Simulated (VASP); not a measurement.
# ZrSi2: interstitial Li from one void to a neighbouring one, part 2 of 2

How hard is this move in ZrSi2: interstitial Li from one void to a neighbouring one? Both ends are relaxed first, then a band of images between them. The start is a cell from a database of measured crystal structures.

VASP 6.6.1, plane waves and PAW; the level of theory is named at each step.

So far. Step 3 (Relax the start): The run ended after 12 ionic steps, 1.660 eV below its first step, once the forces on the free atoms met EDIFFG = -0.05. Step 4 (Relax the end): The run ended after 12 ionic steps, 1.625 eV below its first step, once the forces on the free atoms met EDIFFG = -0.05.

The database entry behind the starting cell differs from later determinations by our own check (a about 0.3 % long), so it need not match the best structure at ambient conditions.

**5. Nudged elastic band**

Images on a straight line between the ends relax across the path, while springs keep them spaced along it.

The input, INCAR:

```
SYSTEM = LiZr12Si24
PREC = Normal
ENCUT = 280
EDIFF = 1E-05
NELM = 120
ISMEAR = 1
SIGMA = 0.15
LREAL = Auto
ALGO = Fast
GGA = PE
NBANDS = 150
LASPH = .TRUE.
LWAVE = .FALSE.
LCHARG = .FALSE.
NCORE = 2
IMAGES = 3
SPRING = -5
IBRION = 1
POTIM = 0.3
NSW = 60
EDIFFG = -0.05
ISYM = 0
ISIF = 0
```

The input, POSCAR:

```
LiZr12Si24
1.0
    1.8614085290      7.3892376652      3.6633991849
    1.8614085290     -7.3892376652      3.6633991849
   11.1684511740      0.0000000000      0.0000000000
Zr Si Li
12 24 1
Direct
    0.5177592758      0.7291421347      0.1252710225
    0.5181445565      0.7293370381      0.4589242205
    0.0186761724      0.2285896763      0.2918243384
    0.5188573412      0.7290431515      0.7928899913
    0.0186450280      0.2298906334      0.6257168517
    0.0184986341      0.2297602152      0.9593633693
    0.9815627280      0.7658904048      0.0424038400
    0.9760618103      0.7694608590      0.3781023967
    0.4755783052      0.2665667620      0.2113220640
    0.9783682602      0.7718643232      0.7066529623
    0.4781881169      0.2696487960      0.5423731463
    0.4810244937      0.2721283473      0.8733040369
    0.8460544113      0.3522955182      0.1351555904
    0.8727365347      0.3726455187      0.4602386583
    0.3744385813      0.8737818333      0.2940625779
    0.8740470838      0.3737068056      0.7905387601
    0.3752567193      0.8753153012      0.6244707287
    0.3945798443      0.9015828344      0.9490717193
    0.6225626920      0.1247121345      0.0421908074
    0.6228205350      0.1244663454      0.3782204237
    0.1186968324      0.6270006824      0.2253102629
    0.6237208778      0.1254446681      0.7064522229
    0.1230381862      0.6252641923      0.5423126344
    0.1205685590      0.6291041445      0.8596139847
    0.1763825170      0.0589033056      0.1272972636
    0.1758957873      0.0722371468      0.4592997627
    0.6776171671      0.5710208447      0.2919429848
    0.1764643979      0.0704338663      0.7928218674
    0.6755744614      0.5720549576      0.6253716158
    0.6882929354      0.5712009352      0.9575031653
    0.3368784729      0.4105446811      0.0423923478
    0.3203218797      0.4283536169      0.3757533013
    0.8207966431      0.9269127167      0.2078809399
    0.3195334366      0.4278117684      0.7088550365
    0.8190571539      0.9289800120      0.5423676370
    0.8205003947      0.9268594950      0.8767189443
    0.1873837835      0.5605642413      0.0423665035
```

The input, KPOINTS:

```
Automatic mesh
0
Gamma
3 3 2
0 0 0
```

The input, 00/POSCAR:

```
LiZr12Si24
1.0
    1.8614085290      7.3892376652      3.6633991849
    1.8614085290     -7.3892376652      3.6633991849
   11.1684511740      0.0000000000      0.0000000000
Zr Si Li
12 24 1
Direct
    0.5177592758      0.7291421347      0.1252710225
    0.5181445565      0.7293370381      0.4589242205
    0.0186761724      0.2285896763      0.2918243384
    0.5188573412      0.7290431515      0.7928899913
    0.0186450280      0.2298906334      0.6257168517
    0.0184986341      0.2297602152      0.9593633693
    0.9815627280      0.7658904048      0.0424038400
    0.9760618103      0.7694608590      0.3781023967
    0.4755783052      0.2665667620      0.2113220640
    0.9783682602      0.7718643232      0.7066529623
    0.4781881169      0.2696487960      0.5423731463
    0.4810244937      0.2721283473      0.8733040369
    0.8460544113      0.3522955182      0.1351555904
    0.8727365347      0.3726455187      0.4602386583
    0.3744385813      0.8737818333      0.2940625779
    0.8740470838      0.3737068056      0.7905387601
    0.3752567193      0.8753153012      0.6244707287
    0.3945798443      0.9015828344      0.9490717193
    0.6225626920      0.1247121345      0.0421908074
    0.6228205350      0.1244663454      0.3782204237
    0.1186968324      0.6270006824      0.2253102629
    0.6237208778      0.1254446681      0.7064522229
    0.1230381862      0.6252641923      0.5423126344
    0.1205685590      0.6291041445      0.8596139847
    0.1763825170      0.0589033056      0.1272972636
    0.1758957873      0.0722371468      0.4592997627
    0.6776171671      0.5710208447      0.2919429848
    0.1764643979      0.0704338663      0.7928218674
    0.6755744614      0.5720549576      0.6253716158
    0.6882929354      0.5712009352      0.9575031653
    0.3368784729      0.4105446811      0.0423923478
    0.3203218797      0.4283536169      0.3757533013
    0.8207966431      0.9269127167      0.2078809399
    0.3195334366      0.4278117684      0.7088550365
    0.8190571539      0.9289800120      0.5423676370
    0.8205003947      0.9268594950      0.8767189443
    0.1873837835      0.5605642413      0.0423665035
```

The input, 01/POSCAR:

```
LiZr12Si24
1.0
    1.8614085290      7.3892376652      3.6633991849
    1.8614085290     -7.3892376652      3.6633991849
   11.1684511740      0.0000000000      0.0000000000
Zr Si Li
12 24 1
Direct
    0.5191168705      0.7299528485      0.1246264590
    0.5179936068      0.7286951623      0.4593632466
    0.0183000712      0.2297165358      0.2917735984
    0.5192455625      0.7290797711      0.7925515384
    0.0190032369      0.2291794568      0.6261412827
    0.0194977540      0.2296761471      0.9584900922
    0.9811803314      0.7669655373      0.0423521638
    0.9771026384      0.7694099037      0.3772332641
    0.4769069355      0.2673788722      0.2106824183
    0.9787387694      0.7711424818      0.7070544722
    0.4785552824      0.2696869970      0.5420585392
    0.4808683985      0.2714776821      0.8737455228
    0.8545295112      0.3572157294      0.1285465335
    0.8739949260      0.3719078394      0.4638230379
    0.3748640673      0.8739033312      0.2935054544
    0.8744140511      0.3737385917      0.7908171797
    0.3751116515      0.8748105311      0.6252544443
    0.3899204121      0.8947862976      0.9507377147
    0.6229651282      0.1248268243      0.0416215418
    0.6181128390      0.1177078048      0.3799127277
    0.1271870859      0.6318971382      0.2186831365
    0.6235542417      0.1249435724      0.7072341407
    0.1234071500      0.6252796429      0.5425843284
    0.1218993384      0.6283908843      0.8631382328
    0.1767637278      0.0621939286      0.1269911870
    0.1764625482      0.0722143034      0.4587926886
    0.6736958026      0.5753763133      0.2918597421
    0.1772241844      0.0702529076      0.7925202651
    0.6763917620      0.5718185004      0.6253025009
    0.6858098738      0.5710455786      0.9576908384
    0.3329507514      0.4149201837      0.0422947254
    0.3178452513      0.4282206567      0.3759611736
    0.8211845950      0.9301867832      0.2076066913
    0.3203384820      0.4275009953      0.7087956822
    0.8198667975      0.9288737946      0.5420488110
    0.8210439977      0.9268101277      0.8761993533
    0.0933980057      0.5300251468      0.1046872671
```

The input, 02/POSCAR:

```
LiZr12Si24
1.0
    1.8614085290      7.3892376652      3.6633991849
    1.8614085290     -7.3892376652      3.6633991849
   11.1684511740      0.0000000000      0.0000000000
Zr Si Li
12 24 1
Direct
    0.5204744652      0.7307635623      0.1239818954
    0.5178426570      0.7280532865      0.4598022726
    0.0179239700      0.2308433952      0.2917228584
    0.5196337837      0.7291163906      0.7922130855
    0.0193614458      0.2284682802      0.6265657137
    0.0204968738      0.2295920790      0.9576168150
    0.9807979348      0.7680406698      0.0423004876
    0.9781434666      0.7693589484      0.3763641315
    0.4782355658      0.2681909825      0.2100427726
    0.9791092786      0.7704206405      0.7074559821
    0.4789224478      0.2697251980      0.5417439321
    0.4807123034      0.2708270170      0.8741870088
    0.8630046110      0.3621359407      0.1219374766
    0.8752533174      0.3711701600      0.4674074174
    0.3752895532      0.8740248292      0.2929483308
    0.8747810184      0.3737703778      0.7910955994
    0.3749665837      0.8743057610      0.6260381598
    0.3852609798      0.8879897608      0.9524037101
    0.6233675645      0.1249415141      0.0410522761
    0.6134051431      0.1109492642      0.3816050317
    0.1356773394      0.6367935940      0.2120560101
    0.6233876056      0.1244424768      0.7080160585
    0.1237761137      0.6252950936      0.5428560224
    0.1232301179      0.6276776241      0.8666624809
    0.1771449386      0.0654845515      0.1266851104
    0.1770293092      0.0721914600      0.4582856146
    0.6697744382      0.5797317818      0.2917764994
    0.1779839709      0.0700719489      0.7922186627
    0.6772090626      0.5715820431      0.6252333860
    0.6833268123      0.5708902220      0.9578785115
    0.3290230300      0.4192956863      0.0421971031
    0.3153686229      0.4280876965      0.3761690459
    0.8215725468      0.9334608497      0.2073324426
    0.3211435274      0.4271902222      0.7087363280
    0.8206764410      0.9287675772      0.5417299851
    0.8215876006      0.9267607604      0.8756797624
   -0.0005877721      0.4994860523      0.1670080307
```

The input, 03/POSCAR:

```
LiZr12Si24
1.0
    1.8614085290      7.3892376652      3.6633991849
    1.8614085290     -7.3892376652      3.6633991849
   11.1684511740      0.0000000000      0.0000000000
Zr Si Li
12 24 1
Direct
    0.5218320598      0.7315742761      0.1233373319
    0.5176917073      0.7274114107      0.4602412987
    0.0175478687      0.2319702547      0.2916721185
    0.5200220049      0.7291530102      0.7918746326
    0.0197196547      0.2277571035      0.6269901447
    0.0214959936      0.2295080109      0.9567435379
    0.9804155382      0.7691158022      0.0422488114
    0.9791842948      0.7693079931      0.3754949988
    0.4795641961      0.2690030928      0.2094031270
    0.9794797879      0.7696987991      0.7078574921
    0.4792896133      0.2697633989      0.5414293250
    0.4805562082      0.2701763518      0.8746284947
    0.8714797109      0.3670561519      0.1153284198
    0.8765117087      0.3704324806      0.4709917970
    0.3757150392      0.8741463272      0.2923912073
    0.8751479857      0.3738021638      0.7913740190
    0.3748215159      0.8738009909      0.6268218754
    0.3806015476      0.8811932239      0.9540697055
    0.6237700007      0.1250562039      0.0404830104
    0.6086974472      0.1041907235      0.3832973357
    0.1441675928      0.6416900497      0.2054288837
    0.6232209694      0.1239413812      0.7087979764
    0.1241450774      0.6253105442      0.5431277164
    0.1245608974      0.6269643640      0.8701867290
    0.1775261494      0.0687751744      0.1263790338
    0.1775960702      0.0721686167      0.4577785405
    0.6658530738      0.5840872504      0.2916932568
    0.1787437574      0.0698909902      0.7919170604
    0.6780263631      0.5713455858      0.6251642710
    0.6808437508      0.5707348653      0.9580661846
    0.3250953085      0.4236711889      0.0420994808
    0.3128919945      0.4279547363      0.3763769182
    0.8219604987      0.9367349162      0.2070581940
    0.3219485728      0.4268794490      0.7086769738
    0.8214860846      0.9286613598      0.5414111592
    0.8221312036      0.9267113930      0.8751601714
   -0.0945735500      0.4689469578      0.2293287944
```

The input, 04/POSCAR:

```
LiZr12Si24
1.0
    1.8614085290      7.3892376652      3.6633991849
    1.8614085290     -7.3892376652      3.6633991849
   11.1684511740      0.0000000000      0.0000000000
Zr Si Li
12 24 1
Direct
    0.5231896545      0.7323849899      0.1226927684
    0.5175407576      0.7267695349      0.4606803248
    0.0171717675      0.2330971142      0.2916213785
    0.5204102262      0.7291896298      0.7915361797
    0.0200778636      0.2270459269      0.6274145757
    0.0224951135      0.2294239428      0.9558702608
    0.9800331416      0.7701909347      0.0421971352
    0.9802251229      0.7692570378      0.3746258662
    0.4808928264      0.2698152030      0.2087634813
    0.9798502971      0.7689769578      0.7082590020
    0.4796567788      0.2698015999      0.5411147179
    0.4804001130      0.2695256866      0.8750699806
    0.8799548108      0.3719763632      0.1087193629
    0.8777701000      0.3696948013      0.4745761766
    0.3761405252      0.8742678251      0.2918340838
    0.8755149530      0.3738339499      0.7916524386
    0.3746764481      0.8732962208      0.6276055910
    0.3759421154      0.8743966871      0.9557357009
    0.6241724369      0.1251708937      0.0399137448
    0.6039897512      0.0974321829      0.3849896397
    0.1526578463      0.6465865055      0.1988017573
    0.6230543333      0.1234402855      0.7095798942
    0.1245140412      0.6253259949      0.5433994104
    0.1258916768      0.6262511038      0.8737109771
    0.1779073602      0.0720657974      0.1260729572
    0.1781628311      0.0721457733      0.4572714664
    0.6619317093      0.5884427189      0.2916100141
    0.1795035439      0.0697100315      0.7916154580
    0.6788436637      0.5711091286      0.6250951561
    0.6783606892      0.5705795087      0.9582538577
    0.3211675870      0.4280466915      0.0420018584
    0.3104153661      0.4278217761      0.3765847905
    0.8223484506      0.9400089827      0.2067839454
    0.3227536182      0.4265686759      0.7086176195
    0.8222957282      0.9285551424      0.5410923332
    0.8226748066      0.9266620257      0.8746405804
   -0.1885593278      0.4384078633      0.2916495580
```

The projector-augmented-wave data sets are Zr_sv, Si and Li (PBE family, release 64).

Started as:

```sh
mpirun -np 6 vasp_std
```

The job ended after 33 min (6 MPI ranks of Intel Xeon 6975P-C (Granite Rapids), shared host; peak memory 1.6 GiB).

The band used up its steps before its forces met the threshold, so no barrier is taken from it.

**6. Summary of results**

```json
{
 "result": "none"
}
```

The session ends without its result: «nudged elastic band» used up its steps.

[Lines on the potential files, build, host, timing and source positions are cut from VASP's logs without a mark.]

[Logs are printed without paths, hosts, clocks, repeated set-up lines and the standing remarks that a program may print on its own settings, such as how far it seeks lower states.]

[Hosts, paths, dates, database ids (printed as entryN), source tags and the programs' standing remarks are cut or masked in the printed files.]

[Runs that stopped without an error message from VASP are left out.]
